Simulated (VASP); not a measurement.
# Core-hole spectrum of BaTiO3, part 2 of 3

Wanted: the near-edge structure of BaTiO3. The cell has space group R3m. The start is a cell from a database of measured crystal structures.

VASP 6.6.1, plane waves and PAW; the level of theory is named at each step.

Still holding for the runs below: This run has no spin polarisation, although Ti can carry a moment.

So far: Set-up; Supercell without a hole.

## (3) L2,3 edge, Wyckoff site Ti a, full hole

This step: supercell core-hole method, LDA, full hole, no spin polarisation; plane waves and PAW (Ti_sv, Ba_sv_GW, Ti_sv, O) (VASP 6.6.1).

One core electron is taken from the first atom, which POSCAR lists as a species of its own, and NELECT stays that of the neutral valence shell, so the cell is charged against a background. NBANDS covers the range above the edge. The first density still holds the charge taken from the core, which is what the BRMIX lines of the log report.

The input, INCAR:

```
SYSTEM = BaTiO3
PREC = Accurate
ENCUT = 400
EDIFF = 1E-06
NELM = 100
ISMEAR = 0
SIGMA = 0.05
LREAL = .FALSE.
ALGO = Normal
GGA = CA
NBANDS = 120
LASPH = .TRUE.
LWAVE = .FALSE.
LCHARG = .FALSE.
KPAR = 2
ICORELEVEL = 2
CLNT = 1
CLN = 2
CLL = 1
CLZ = 1
CH_LSPEC = .TRUE.
CH_NEDOS = 1500
CH_SIGMA = 0.5
NELECT = 80
```

The input, POSCAR:

```
BaTiO3
1.0
   -2.8273666084      4.8971426173      0.0000000000
    2.8273666084      4.8971426173      0.0000000000
    0.0000000000     -3.2647617448     -4.6367869864
Ti Ba Ti O
1 2 1 6
Direct
    0.2577500000      0.2577500000      0.7732500000
    0.5000000000      0.5000000000      0.5000000000
    0.0000000000      0.0000000000      0.0000000000
    0.7577500000      0.7577500000      0.2732500000
    0.0001500000      0.4912500000      0.9826500000
    0.5001500000      0.9912500000      0.4826500000
    0.4912500000      0.0001500000      0.9826500000
    0.9912500000      0.5001500000      0.4826500000
    0.4912500000      0.4912500000      0.9826500000
    0.9912500000      0.9912500000      0.4826500000
```

The input, KPOINTS:

```
Automatic mesh
0
Gamma
3 3 3
0 0 0
```

PAW data sets: Ti_sv, Ba_sv_GW, Ti_sv and O (PBE family, release 64).

Command:

```console
mpirun -np 8 vasp_std
```

Log:

```text
[banner, memory and clock lines left out]
running    8 mpi-ranks, on    1 nodes
 distrk:  each k-point on    4 cores,    2 groups
 distr:  one band on    1 cores,    4 groups

 POSCAR found type information on POSCAR TiBaTiO
 POSCAR found :  4 types and      10 ions
|                                                                             |
|           W    W    AA    RRRRR   N    N  II  N    N   GGGG   !!!           |
|           W    W   A  A   R    R  NN   N  II  NN   N  G    G  !!!           |
|           W    W  A    A  R    R  N N  N  II  N N  N  G       !!!           |
|           W WW W  AAAAAA  RRRRR   N  N N  II  N  N N  G  GGG   !            |
|           WW  WW  A    A  R   R   N   NN  II  N   NN  G    G                |
|           W    W  A    A  R    R  N    N  II  N    N   GGGG   !!!           |
|                                                                             |
|     For optimal performance we recommend to set                             |
|       NCORE = 2 up to number-of-cores-per-socket                            |
|     NCORE specifies how many cores store one orbital (NPAR=cpu/NCORE).      |
|     This setting can greatly improve the performance of VASP for DFT.       |
|     The default, NCORE=1 might be grossly inefficient on modern             |
|     multi-core architectures or massively parallel machines. Do your        |
|     Unfortunately you need to use the default for GW and RPA                |
|     calculations (for HF NCORE is supported but not extensively tested      |
|     yet).                                                                   |
|                                                                             |

 [... a notice as in an earlier step ...]

 LDA part: xc-table for (Slater(with rela. corr.)+CA(PZ))
 , standard interpolation
 POSCAR, INCAR and KPOINTS ok, starting setup
 FFT: planning ... GRIDC
 FFT: planning ... GRID_SOFT
 FFT: planning ... GRID
 WAVECAR not read
 entering main loop
       N       E                     dE             d eps       ncg     rms          rms(c)
DAV:   1     0.603875852102E+03    0.60388E+03   -0.23536E+04  1440   0.635E+02
DAV:   2    -0.236878602133E+03   -0.84075E+03   -0.74320E+03  1472   0.237E+02
DAV:   3    -0.355693127219E+03   -0.11881E+03   -0.11131E+03  1680   0.912E+01
DAV:   4    -0.364656666753E+03   -0.89635E+01   -0.86788E+01  2520   0.234E+01
DAV:   5    -0.364957949525E+03   -0.30128E+00   -0.30093E+00  2112   0.398E+00BRMIX: very serious problems
 the old and the new charge density differ
 old charge density:    81.00000 new   80.00000
BRMIX: very serious problems
 the old and the new charge density differ
 old charge density:    81.00000 new   80.00000
    0.255E+01
DAV:   6    -0.358433479277E+03    0.65245E+01   -0.85863E+00  2024   0.227E+01    0.386E+01
DAV:   7    -0.355422966241E+03    0.30105E+01   -0.94052E+00  1808   0.212E+01    0.124E+01
DAV:   8    -0.353213829127E+03    0.22091E+01   -0.11865E+00  1680   0.583E+00    0.758E+00
DAV:   9    -0.352730930752E+03    0.48290E+00   -0.21766E-01  1880   0.298E+00    0.509E+00
DAV:  10    -0.352441936369E+03    0.28899E+00   -0.16712E-01  1704   0.274E+00    0.248E+00
DAV:  11    -0.352436205249E+03    0.57311E-02   -0.84520E-02  1696   0.153E+00    0.136E+00
DAV:  12    -0.352418611910E+03    0.17593E-01   -0.15160E-02  1712   0.746E-01    0.306E-01
DAV:  13    -0.352417632074E+03    0.97984E-03   -0.36812E-03  1920   0.281E-01    0.202E-01
DAV:  14    -0.352417567640E+03    0.64435E-04   -0.58194E-04  1928   0.147E-01    0.119E-01
DAV:  15    -0.352417363369E+03    0.20427E-03   -0.12444E-04  1816   0.668E-02    0.305E-02
DAV:  16    -0.352417364544E+03   -0.11750E-05   -0.37294E-05  1920   0.218E-02    0.274E-02
DAV:  17    -0.352417364502E+03    0.41879E-07   -0.24432E-06  1632   0.506E-03
   1 F= -.35241736E+03 E0= -.35241736E+03  d E =-.889650E-42
 Starting Core_Hole_Spec
 Ending Core_Hole_Spec
```

Run time: 13 s. Hardware: 8 MPI ranks of AMD EPYC 9R45, shared host; peak memory 1.2 GiB; 87 s of CPU time.

Parts of OUTCAR (step 3):

```text
NELECT = 80

 ion  position               nearest neighbor table
   1  0.258  0.258  0.773-   5 1.87   7 1.87   9 1.87   8 2.14   6 2.14  10 2.14
   2  0.500  0.500  0.500-
   3  0.000  0.000  0.000-
   4  0.758  0.758  0.273-   6 1.87   8 1.87  10 1.87   5 2.14   7 2.14   9 2.14
   5  0.000  0.491  0.983-   1 1.87   4 2.14
   6  0.500  0.991  0.483-   4 1.87   1 2.14
   7  0.491  0.000  0.983-   1 1.87   4 2.14
   8  0.991  0.500  0.483-   4 1.87   1 2.14
   9  0.491  0.491  0.983-   1 1.87   4 2.14
  10  0.991  0.991  0.483-   4 1.87   1 2.14

The static configuration has the point symmetry C_3v.

 Found      6 irreducible k-points:

   k-points           NKPTS =      6   k-points in BZ     NKDIM =      6   number of bands    NBANDS=    120

 the core state eigenenergies are
   1-  1s  -4933.5579  2s   -565.7358  2p   -478.2363
   2-  1s -37234.8266  2s  -5872.2915  2p  -5263.5019  3s  -1227.7691  3p  -1032.7033
       3d   -749.6632  4s   -228.8440  4p   -165.9459  4d    -74.6765
   3-  1s -37234.8293  2s  -5872.2942  2p  -5263.5046  3s  -1227.7719  3p  -1032.7061
       3d   -749.6660  4s   -228.8468  4p   -165.9488  4d    -74.6794
   4-  1s  -4857.9206  2s   -526.7467  2p   -434.0176
   5-  1s   -500.4678
   6-  1s   -499.8066
   7-  1s   -500.4678
   8-  1s   -499.8066
   9-  1s   -500.4678
  10-  1s   -499.8066

 E-fermi :   5.1314

 k-point     1 :       0.0000    0.0000    0.0000
  band No.  band energies     occupation
    ...
     36       4.0755      2.00000
     37       4.0755      2.00000
     38       4.6211      2.00000
     39       4.6218      2.00000
     40       4.6218      2.00000
     41       5.6121      0.00000
     42       5.6121      0.00000
     43       5.8016      0.00000
     44       7.4425      0.00000
     45       7.4425      0.00000
    ...

 k-point     2 :       0.3333   -0.0000    0.0000
  band No.  band energies     occupation
    ...
     36       3.8915      2.00000
     37       3.9357      2.00000
     38       4.1479      2.00000
     39       4.2075      2.00000
     40       4.3388      2.00000
     41       5.7796      0.00000
     42       5.9400      0.00000
     43       5.9671      0.00000
     44       7.6627      0.00000
     45       7.9476      0.00000
    ...

  Total      -23.1468744    -23.1468744    -22.8514994      0.0000000      0.0000000      0.0000000
  in kB     -288.8224315   -288.8224315   -285.1367967      0.0000000      0.0000000      0.0000000
  external PRESSURE =    -287.5938866 kB  Pullay stress =       0.0000000 kB

 POSITION                                       TOTAL-FORCE (eV/Angst)
 -----------------------------------------------------------------------------------
      0.00000      0.00000     -3.58540        -0.000000      0.000000     -1.470373
      0.00000      3.26476     -2.31839        -0.000000      0.000000     -0.110196
      0.00000      0.00000      0.00000        -0.000000      0.000000     -0.146469
      0.00000      6.52952     -1.26700        -0.000000      0.000000     -0.888066
      1.38852     -0.80166     -4.55634        -1.309261      0.755902      1.058184
      1.38852      5.72786     -2.23795         0.316691     -0.182841     -0.186483
     -1.38852     -0.80166     -4.55634         1.309261      0.755902      1.058184
     -1.38852      5.72786     -2.23795        -0.316691     -0.182841     -0.186483
      0.00000      1.60332     -4.55634        -0.000000     -1.511805      1.058184
      0.00000      8.13285     -2.23795        -0.000000      0.365683     -0.186483
 -----------------------------------------------------------------------------------
    total drift:                                0.000000     -0.000013      0.000651

  FREE ENERGIE OF THE ION-ELECTRON SYSTEM (eV)
  ---------------------------------------------------
  free  energy   TOTEN  =      -352.4173645018 eV

  energy  without entropy=     -352.4173645018  energy(sigma->0) =     -352.41736450

[... 6 parts as in an earlier step ...]

[... 4 further parts left out ...]
```

This step gave:

```
free energy (TOTEN) : -352.4174 eV
Fermi energy        : 5.131 eV
```

The imaginary dielectric function times 10^5 has structure finer than the step of the table below, so its rows give means over 1 eV, whole bins alone (the curve runs from 442 to 487 eV). Peaks (eV: height): xx 446.6: 1337, 448.5: 874; zz 446.6: 1421, 448.5: 798.

Smoothed further by a Gaussian, to a width of roughly 1 to 1.2 eV in all; heights scale with one over the cell volume; the energy axis is the program's own, and the fall at its high end is where NBANDS ends. Imaginary dielectric function times 10^5 against photon energy; means over each step:

```
photon energy (eV)       xx       zz
               443  0.00167        0
               444    0.255    0.178
               445     42.9     46.0
               446      697      754
               447     1041     1080
               448      722      662
               449      629      581
               450      105     98.2
               451     43.2     42.6
               452     67.2     66.0
               453     26.8     25.3
               454     23.0     22.3
               455     23.6     22.8
               456     14.8     14.2
               457     18.1     18.1
               458     7.44     8.28
               459     6.63     7.61
               460     12.2     14.7
               461     16.4     18.7
               462     35.2     35.2
               463     53.1     54.9
               464     71.8     72.8
               465     75.6     76.0
               466     60.0     63.4
               467     33.8     36.1
               468     18.6     20.3
               469     30.5     30.0
               470     31.9     32.3
               471     21.3     21.2
               472     31.6     30.5
               473     38.4     40.2
               474     23.4     24.1
               475     29.1     28.4
               476     52.6     54.5
               477     32.5     33.6
               478     12.5     10.6
               479     1.17    0.957
               480  0.00585  0.00527
```

The smoothed xx curve reaches a tenth of its top at about 445 eV.

## (4) L2,3 edge, Wyckoff site Ti a, no hole

This step: supercell core-hole method, LDA, no hole, no spin polarisation; plane waves and PAW (Ti_sv, Ba_sv_GW, Ti_sv, O) (VASP 6.6.1).

With CLZ = 0 the final states feel no hole, which shows what the hole does. NBANDS covers the range above the edge.

INCAR: that of step 3 with these lines changed.

```diff
@@ -19,3 +19,3 @@
 CLL = 1
-CLZ = 1
+CLZ = 0
 CH_LSPEC = .TRUE.
@@ -23,2 +23 @@
 CH_SIGMA = 0.5
-NELECT = 80
```

POSCAR is that of step 3.

KPOINTS is that of step 3.

Command:

```console
mpirun -np 8 vasp_std
```

Log:

```text
[banner, memory and clock lines left out]
running    8 mpi-ranks, on    1 nodes
 distrk:  each k-point on    4 cores,    2 groups
 distr:  one band on    1 cores,    4 groups

 POSCAR found type information on POSCAR TiBaTiO
 POSCAR found :  4 types and      10 ions
 [... a notice as in an earlier step ...]

 [... a notice as in an earlier step ...]

 LDA part: xc-table for (Slater(with rela. corr.)+CA(PZ))
 , standard interpolation
 POSCAR, INCAR and KPOINTS ok, starting setup
 FFT: planning ... GRIDC
 FFT: planning ... GRID_SOFT
 FFT: planning ... GRID
 WAVECAR not read
 entering main loop
       N       E                     dE             d eps       ncg     rms          rms(c)
DAV:   1     0.895799768744E+03    0.89580E+03   -0.23068E+04  1440   0.623E+02
DAV:   2     0.171998091173E+02   -0.87860E+03   -0.76386E+03  1480   0.238E+02
DAV:   3    -0.101711906046E+03   -0.11891E+03   -0.11317E+03  1608   0.924E+01
DAV:   4    -0.111937182830E+03   -0.10225E+02   -0.99470E+01  2600   0.237E+01
DAV:   5    -0.112170244282E+03   -0.23306E+00   -0.23285E+00  2056   0.359E+00    0.332E+01
DAV:   6    -0.932467590867E+02    0.18923E+02   -0.15892E+01  2032   0.313E+01    0.132E+01
DAV:   7    -0.922202408364E+02    0.10265E+01   -0.62524E+00  1800   0.126E+01    0.105E+01
DAV:   8    -0.918261684803E+02    0.39407E+00   -0.70439E-01  1848   0.389E+00    0.627E+00
DAV:  10    -0.917058912508E+02    0.94109E-01   -0.11515E-01  1728   0.193E+00    0.135E+00
DAV:  11    -0.916893977155E+02    0.16494E-01   -0.16725E-02  2112   0.889E-01    0.532E-01
DAV:  12    -0.916900040651E+02   -0.60635E-03   -0.61319E-03  1912   0.218E-01    0.403E-01
DAV:  13    -0.916887097557E+02    0.12943E-02   -0.67880E-04  1856   0.190E-01    0.216E-01
DAV:  14    -0.916885644250E+02    0.14533E-03   -0.27246E-04  2320   0.805E-02    0.123E-01
DAV:  15    -0.916885511115E+02    0.13314E-04   -0.16645E-04  1936   0.431E-02    0.938E-02
DAV:  16    -0.916885470251E+02    0.40863E-05   -0.79463E-06  1992   0.104E-02    0.733E-02
DAV:  17    -0.916885404990E+02    0.65261E-05   -0.31361E-06  1744   0.531E-03    0.505E-02
DAV:  18    -0.916885352615E+02    0.52374E-05   -0.16271E-05  1656   0.927E-03    0.593E-03
DAV:  19    -0.916885350377E+02    0.22387E-06   -0.86838E-07  1632   0.250E-03
   1 F= -.91688535E+02 E0= -.91688535E+02  d E =-.250784E-30
 Starting Core_Hole_Spec
 Ending Core_Hole_Spec
```

Run time: 15 s. Hardware: 8 MPI ranks; peak memory 1.2 GiB.

(Part 2 of 3 ends here.)

[Lines on the potential files, build, host, timing and source positions are cut from VASP's logs without a mark.]

[Logs are printed without paths, hosts, clocks, repeated set-up lines and the standing remarks that a program may print on its own settings, such as how far it seeks lower states.]

[Hosts, paths, dates, database ids (printed as entryN), source tags and the programs' standing remarks are cut or masked in the printed files.]
